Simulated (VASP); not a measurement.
A run of VASP 6.6.1:

INCAR

```
PREC = Accurate
ENCUT = 520
EDIFF = 1E-7
ISMEAR = 0
SIGMA = 0.1
LREAL = False
LASPH = True
NELM = 100
ALGO = Normal
ISIF = 2
LWAVE = False
LCHARG = False
GGA = PE
NBANDS = 18
```

KPOINTS

```
Automatic mesh
0
Gamma
  10 10 10
```

The input POSCAR:

```
SrCd
1.0
    4.0721507907      0.0000000000      0.0000000000
    0.0000000000      4.0721507907      0.0000000000
    0.0000000000      0.0000000000      4.0721507907
Sr Cd
1 1
Direct
    0.5000000000      0.5000000000      0.5000000000
    0.0000000000      0.0000000000      0.0000000000
```

Potentials or basis: VASP PAW PBE potentials, release 64 (Sr_sv, Cd).

Command:

```bash
$ cat potpaw_PBE.64/Sr_sv/POTCAR potpaw_PBE.64/Cd/POTCAR > POTCAR
$ mpirun -np 1 vasp_std > vasp.out
```

Hardware: 1 thread of Intel(R) Xeon(R) 6975P-C (Granite Rapids) (shared host).

Task: How long does it take, and how much memory?

Result: It took 33 s on 1 thread of Intel(R) Xeon(R) 6975P-C (Granite Rapids), with other jobs on the host, peak memory 0.21 GiB. Counts: scf iterations 14, k points 56.
